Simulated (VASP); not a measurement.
# Si (I4_1/amd) in VASP: notebook

The runs below take Si through relaxation of shape and atoms at fixed volume, with PBEsol.

Everything below comes from runs of VASP 6.6.1. Logs are shortened: lines on timing, memory, paths and dates and some standing lists are left out, and cuts for length are marked.

### Step 1. The cell of the first run

The structure is tetragonal, space group I4_1/amd (No. 141). Conventional cell: a = 4.319 Å, b = 4.319 Å, c = 2.317 Å, α = 90.00°, β = 90.00°, γ = 90.00°. Si (site symmetry -4m2) has 10 Si at 2.24 to 2.77 Å within 3.0 Å.

### Step 2. Relaxation of shape and atoms at fixed volume, PBEsol (10.81 Å³/atom)

INCAR

```
PREC = Accurate
ENCUT = 600
EDIFF = 1E-7
ISMEAR = 0
SIGMA = 0.05
LREAL = F
LASPH = T
NELM = 60
ALGO = Normal
ISIF = 4
LWAVE = F
LCHARG = F
GGA = PS
IBRION = 2
NSW = 60
EDIFFG = -0.01
```

KPOINTS

```
regular mesh
0
Gamma
  22 22 22
```

POSCAR

```
Si
1.0
   -2.1596085099      2.1596085099      1.1583667001
    2.1596085099     -2.1596085099      1.1583667001
    2.1596085099      2.1596085099     -1.1583667001
Si
2
Direct
    0.2500000000      0.7500000000      0.5000000000
    0.5000000000      0.5000000000      0.0000000000
```

Potentials or basis: VASP PAW PBE potentials, release 64 (Si).

The run is started by

```sh
cat potpaw_PBE.64/Si/POTCAR > POTCAR
mpirun -np 1 vasp_std > vasp.out
```

OUTCAR:

```text
PREC = Accurate
   ENCUT = 600
   EDIFF = 1E-7
   ISMEAR = 0
   LREAL = F
   LASPH = T
   NELM = 60
   ISIF = 4
   GGA = PS
   IBRION = 2
   NSW = 60
   EDIFFG = -0.01

 ion  position               nearest neighbor table
   1  0.250  0.750  0.500-   2 2.24   2 2.24   2 2.24   2 2.24   2 2.77   2 2.77   2 2.77   2 2.77

   2  0.500  0.500  0.000-   1 2.24   1 2.24   1 2.24   1 2.24   1 2.77   1 2.77   1 2.77   1 2.77

  LATTYP: Found a body centered tetragonal cell.
 ALAT       =     4.3192170198
 C/A-ratio  =     0.5363780957

  Lattice vectors:

 A1 = (  -2.1596085099,   2.1596085099,   1.1583667001)
 A2 = (   2.1596085099,  -2.1596085099,   1.1583667001)
 A3 = (   2.1596085099,   2.1596085099,  -1.1583667001)

Analysis of symmetry for initial positions (statically):
=====================================================================
 Subroutine PRICEL returns:
 Original cell was already a primitive cell.

 Routine SETGRP: Setting up the symmetry group for a
 body centered tetragonal supercell.

 Subroutine GETGRP returns: Found 16 space group operations
 (whereof  8 operations were pure point group operations)
 out of a pool of 16 trial point group operations.

The static configuration has the point symmetry D_2d.
 The point group associated with its full space group is D_4h.

Analysis of symmetry for dynamics (positions and initial velocities):
=====================================================================
 Subroutine PRICEL returns:
 Original cell was already a primitive cell.

 Routine SETGRP: Setting up the symmetry group for a
 body centered tetragonal supercell.

 Subroutine GETGRP returns: Found 16 space group operations
 (whereof  8 operations were pure point group operations)
 out of a pool of 16 trial point group operations.

The dynamic configuration has the point symmetry D_2d.
 The point group associated with its full space group is D_4h.

 Subroutine INISYM returns: Found 16 space group operations
 (whereof  8 operations are pure point group operations),
 and found     1 'primitive' translations

----------------------------------------------------------------------------------------

                                     Primitive cell

[... 102 lines left out ...]
   NUPDOWN=      -1.0000    fix difference up-down
   EMIN   =  10.00;   EMAX   =-10.00  energy-range for DOS
   EFERMI =   0.00;   METHOD = LEGACY
   ISMEAR =     0;   SIGMA  =   0.05  broadening in eV -4-tet -1-fermi 0-gaus
   EFERMI_NEDOS =   21; number of points for ismear=-14 and -15
   IALGO  =     38    algorithm
   IMIX   =      4    mixing-type and parameters
     AMIX     =   0.40;   BMIX     =  1.00
     AMIX_MAG =   1.60;   BMIX_MAG =  1.00
  volume/ion in A,a.u.               =      10.81        72.92
  Fermi-wavevector in a.u.,A,eV,Ry     =   1.175491  2.221357 18.800259  1.381780
  Thomas-Fermi vector in A             =   2.311871
   LORBIT       =      0    0 simple, 1 ext, 2 COOP (PROOUT), +10 PAW based schemes
   GGA     = PS    functional components
   LHFCALC =     F    Hartree Fock is set to
   AEXX    =    0.0000 exact exchange contribution
   IVDW    =     0    specifies the selected vdW correction
   LEPSILON=     F    determine dielectric tensor
   LRPA    =     F    only Hartree local field effects (RPA)
 conjugate gradient relaxation of ions
 non-spin polarized calculation
 Gauss-broadening in eV      SIGMA  =   0.05
  energy-cutoff  :      600.00
  volume of cell :       21.61
 maximum number of plane-waves:       745
 NGX is ok and might be reduce to    28
   NGX = 13   NGY = 13   NGZ = 13

--------------------------------------- Ionic step        1  -------------------------------------------

 number of electron       8.0000000 magnetization

 Free energy of the ion-electron system (eV)
  ---------------------------------------------------
  ext. energy  EPLUGINS =         0.00000000
  ---------------------------------------------------
  free energy    TOTEN  =        -9.59606294 eV

  energy without entropy =       -9.59531856  energy(sigma->0) =       -9.59569075

------------------------ aborting loop because EDIFF is reached ----------------------------------------

  FORCE on cell =-STRESS in cart. coord.  units (eV):
  Direction    XX          YY          ZZ          XY          YZ          ZX
  --------------------------------------------------------------------------------------
  -------------------------------------------------------------------------------------
  Total       10.4072714     10.4072714     10.2353733      0.0000000      0.0000000      0.0000000
  in kB      771.5984510    771.5984510    758.8538684      0.0000000      0.0000000      0.0000000
  external PRESSURE =     767.3502568 kB  Pullay stress =       0.0000000 kB
[... 59 lines left out ...]
--------------------------------------- Ionic step        3  -------------------------------------------

 number of electron       8.0000000 magnetization

 Free energy of the ion-electron system (eV)
  ---------------------------------------------------
  ext. energy  EPLUGINS =         0.00000000
  ---------------------------------------------------
  free energy    TOTEN  =        -9.59615764 eV

  energy without entropy =       -9.59539876  energy(sigma->0) =       -9.59577820

 E-fermi :  14.0856     XC(G=0): -12.4002

 val. band max:       14.0832535734   @ k =   0.1364   0.1364   0.0909
 cond. band min:      14.0973396418   @ k =   0.1364   0.1364   0.0000
 fundamental gap:      0.0140860685
 Fermi energy:        14.0855692284

 k-point     1 :       0.0000    0.0000    0.0000
  band No.  band energies     occupation
      1      -3.0410      2.00000
      2      10.6100      2.00000
      3      10.6100      2.00000
      4      12.7087      2.00000
      5      13.7768      2.00000
      6      22.4279      0.00000
      7      24.9904      0.00000
      8      25.8734      0.00000
[... 243 lines left out ...]
 k-point    24 :      -0.4545    0.0455   -0.0000
  band No.  band energies     occupation
      1       2.9893      2.00000
      2       8.2948      2.00000
      3      10.1256      2.00000
      4      11.3051      2.00000
      5      14.2848      0.00000
      6      15.5901      0.00000
      7      19.2915      0.00000
      8      21.5120      0.00000

 [... further k-points ...]

------------------------ aborting loop because EDIFF is reached ----------------------------------------

  FORCE on cell =-STRESS in cart. coord.  units (eV):
  Direction    XX          YY          ZZ          XY          YZ          ZX
  --------------------------------------------------------------------------------------
  -------------------------------------------------------------------------------------
  Total       10.3467764     10.3467764     10.3460942      0.0000000     -0.0000000      0.0000000
  in kB      767.1133342    767.1133342    767.0627557      0.0000000     -0.0000000      0.0000000
  external PRESSURE =     767.0964747 kB  Pullay stress =       0.0000000 kB
[... 17 lines left out ...]
  FREE ENERGIE OF THE ION-ELECTRON SYSTEM (eV)
  ---------------------------------------------------
  free  energy   TOTEN  =        -9.5961576450 eV

  energy  without entropy=       -9.5953987591  energy(sigma->0) =       -9.59577820

 reached required accuracy - stopping structural energy minimisation
```

OSZICAR:

```text
N       E                     dE             d eps       ncg     rms          rms(c)
DAV:   1     0.735969037751E+01    0.73597E+01   -0.41233E+03 13376   0.976E+02
DAV:   2    -0.949859195730E+01   -0.16858E+02   -0.16235E+02 18952   0.893E+01
DAV:   3    -0.967429194801E+01   -0.17570E+00   -0.17340E+00 18464   0.107E+01
DAV:   4    -0.967493425049E+01   -0.64230E-03   -0.64224E-03 21368   0.485E-01
[... 16 lines left out ...]
DAV:   1    -0.959622737119E+01   -0.26009E-03   -0.41448E-03 20280   0.403E-01    0.461E-02
DAV:   2    -0.959617789617E+01    0.49475E-04   -0.87788E-05 17024   0.806E-02    0.233E-02
DAV:   3    -0.959615746932E+01    0.20427E-04   -0.56092E-05 20624   0.453E-02    0.211E-03
DAV:   4    -0.959615763524E+01   -0.16592E-06   -0.17904E-06 16080   0.128E-02    0.155E-03
DAV:   5    -0.959615764499E+01   -0.97555E-08   -0.41533E-09 12072   0.660E-04
   3 F= -.95961576E+01 E0= -.95957782E+01  d E =-.947053E-04
```

Run time: 3.1 min. Hardware: 1 thread of Intel Xeon Platinum 8488C (Sapphire Rapids), shared host; peak memory 0.27 GiB.

What came out:

| Property | Result |
| --- | --- |
| Free energy | -9.5962 eV |
| Energy gained by relaxing | 0.0 meV/atom |
| Ionic steps | 3 |
| Pressure after relaxing | 76.7 GPa |
| Band gap on the k mesh | zero (bands 4 and 5 overlap by 8.59 eV) |

Final structure:
```cif
data_structure
_symmetry_space_group_name_H-M 'P 1'
_symmetry_Int_Tables_number 1
_cell_length_a 3.2676
_cell_length_b 3.2676
_cell_length_c 3.2676
_cell_angle_alpha 97.204
_cell_angle_beta 97.204
_cell_angle_gamma 138.522
_cell_volume 21.61
loop_
_atom_site_label
_atom_site_type_symbol
_atom_site_fract_x
_atom_site_fract_y
_atom_site_fract_z
_atom_site_occupancy
Si1 Si 0.25000 0.75000 0.50000 1
Si2 Si 0.50000 0.50000 0.00000 1
```

Caveat: the PAW data sets were made with another functional, which shifts forces and pressure a little.

### Step 3. Relaxation of shape and atoms at fixed volume, PBEsol (14.41 Å³/atom)

This run uses another cell than the first one, of 14.41 Å³/atom.

INCAR

```
SYSTEM = Si
PREC = Accurate
ENCUT = 600
EDIFF = 1E-7
ISMEAR = 0
SIGMA = 0.05
LREAL = .FALSE.
LASPH = .TRUE.
NELM = 100
ALGO = Normal
ISIF = 4
LWAVE = .FALSE.
LCHARG = .FALSE.
GGA = PS
IBRION = 2
NSW = 60
EDIFFG = -0.01
```

KPOINTS

```
Automatic mesh
0
G
  20 20 20
  0 0 0
```

POSCAR

```
Si
1.0
   -2.3569310791      2.3569310791      1.2967047293
    2.3569310791     -2.3569310791      1.2967047293
    2.3569310791      2.3569310791     -1.2967047293
Si
2
Direct
    0.2500000000      0.7500000000      0.5000000000
    0.5000000000      0.5000000000      0.0000000000
```

Potentials or basis: VASP PAW PBE potentials, release 64 (Si).

The run is started by

```sh
cat potpaw_PBE.64/Si/POTCAR > POTCAR
mpirun -np 1 vasp_std > vasp.out
```

Wall time 2.3 min (1 thread of Intel Xeon Platinum 8488C (Sapphire Rapids), shared host); peak memory 0.28 GiB.

It converged, with:

| Property | Result |
| --- | --- |
| Free energy | -11.1028 eV |
| Energy gained by relaxing | 0.1 meV/atom |
| Ionic steps | 2 |
| Pressure after relaxing | 5.4 GPa |
| Band gap on the k mesh | zero (bands 4 and 5 overlap by 6.83 eV) |

Stress tensor (GPa, compression positive):
```
5.44 0.00 0.00
0.00 5.44 0.00
0.00 0.00 5.32
```

The path:
| step | energy change (eV) | largest force (eV/Å) | pressure (GPa) | volume (Å³) |
| --- | --- | --- | --- | --- |
| 1 | 0.0000 | 0.0000 | 5.44 | 28.81 |
| 2 | -0.0002 | 0.0000 | 5.40 | 28.81 |

Final structure:
```
Si
1.0
    -2.35936    2.35936    1.29403
     2.35936   -2.35936    1.29403
     2.35936    2.35936   -1.29403
Si
2
Cartesian
  2.3594 0.0000 0.6470
  0.0000 0.0000 1.2940
```

Levels at points of the mesh, in eV from the Fermi level:
```csv
k point,band 1,band 2,band 3,band 4,band 5,band 6,band 7,band 8
"(0.00, 0.00, 0.00)",-14.24,-2.64,-2.64,-1.92,1.26,7.80,9.30,9.30
"(0.50, 0.00, 0.00)",-7.68,-7.04,-2.23,-1.77,-1.39,0.91,4.72,5.59
"(0.50, 0.50, 0.00)",-11.04,-11.04,0.27,0.27,2.56,2.56,8.89,8.89
"(0.50, 0.50, 0.50)",-8.50,-8.50,-7.16,-7.16,6.14,6.14,13.60,13.60
```

Caveat: the PAW data sets were made with another functional, which shifts forces and pressure a little.

### Step 4. Relaxation of shape and atoms at fixed volume, PBEsol (11.41 Å³/atom)

This run uses another cell than the first one, of 11.41 Å³/atom.

INCAR

```
SYSTEM = Si
  PREC = Accurate
  ENCUT = 600
  EDIFF = 1E-7
  ISMEAR = 0
  SIGMA = 0.05
  LREAL = .FALSE.
  LASPH = .TRUE.
  NELM = 80
  ALGO = Normal
  ISIF = 4
  LWAVE = .FALSE.
  LCHARG = .FALSE.
  GGA = PS
  IBRION = 2
  NSW = 60
  EDIFFG = -0.01
```

KPOINTS

```
regular mesh
0
G
  22 22 22
  0 0 0
```

POSCAR

```
Si
1.0
   -2.1952785039      2.1952785039      1.1833084633
    2.1952785039     -2.1952785039      1.1833084633
    2.1952785039      2.1952785039     -1.1833084633
Si
2
Direct
    0.2500000000      0.7500000000      0.5000000000
    0.5000000000      0.5000000000      0.0000000000
```

The run is started by

```sh
cat potpaw_PBE.64/Si/POTCAR > POTCAR
mpirun -np 1 vasp_std > vasp.out
```

It took 3 min on 1 thread of Intel Xeon Platinum 8488C (Sapphire Rapids), shared host; peak memory 0.27 GiB.

The run converged. Its results:

```
Free energy               : -10.0970 eV
Energy gained by relaxing : 0.3 meV/atom
Ionic steps               : 3
Pressure after relaxing   : 57.6 GPa
Band gap on the k mesh    : zero (bands 4 and 5 overlap by 8.16 eV)
```

Step by step:
```csv
step,energy change (eV),largest force (eV/Å),pressure (GPa),volume (Å³)
1,0.0000,0.0000,57.67,22.81
2,-0.0003,0.0000,57.58,22.81
3,-0.0006,0.0000,57.60,22.81
```

Final structure:
```cif
data_structure
_symmetry_space_group_name_H-M 'P 1'
_symmetry_Int_Tables_number 1
_cell_length_a 3.3259
_cell_length_b 3.3259
_cell_length_c 3.3259
_cell_angle_alpha 97.223
_cell_angle_beta 97.223
_cell_angle_gamma 138.463
_cell_volume 22.81
loop_
_atom_site_label
_atom_site_type_symbol
_atom_site_fract_x
_atom_site_fract_y
_atom_site_fract_z
_atom_site_occupancy
Si1 Si 0.25000 0.75000 0.50000 1
Si2 Si 0.50000 0.50000 0.00000 1
```

Levels at points of the mesh, in eV from the Fermi level:
```tsv
k point	band 1	band 2	band 3	band 4	band 5	band 6	band 7	band 8
(0.00, 0.00, 0.00)	-16.55	-3.34	-3.34	-1.52	0.00	8.26	10.77	11.24
(0.50, 0.00, 0.00)	-8.44	-8.31	-2.63	-2.05	-0.84	0.01	5.73	6.05
(0.50, 0.50, 0.00)	-12.86	-12.86	-0.06	-0.06	2.62	2.62	11.12	11.12
(0.50, 0.50, 0.50)	-9.55	-9.55	-8.92	-8.92	7.51	7.51	16.40	16.40
```

Caveat: the PAW data sets were made with another functional, which shifts forces and pressure a little.

(Part 1 of 3 ends here.)
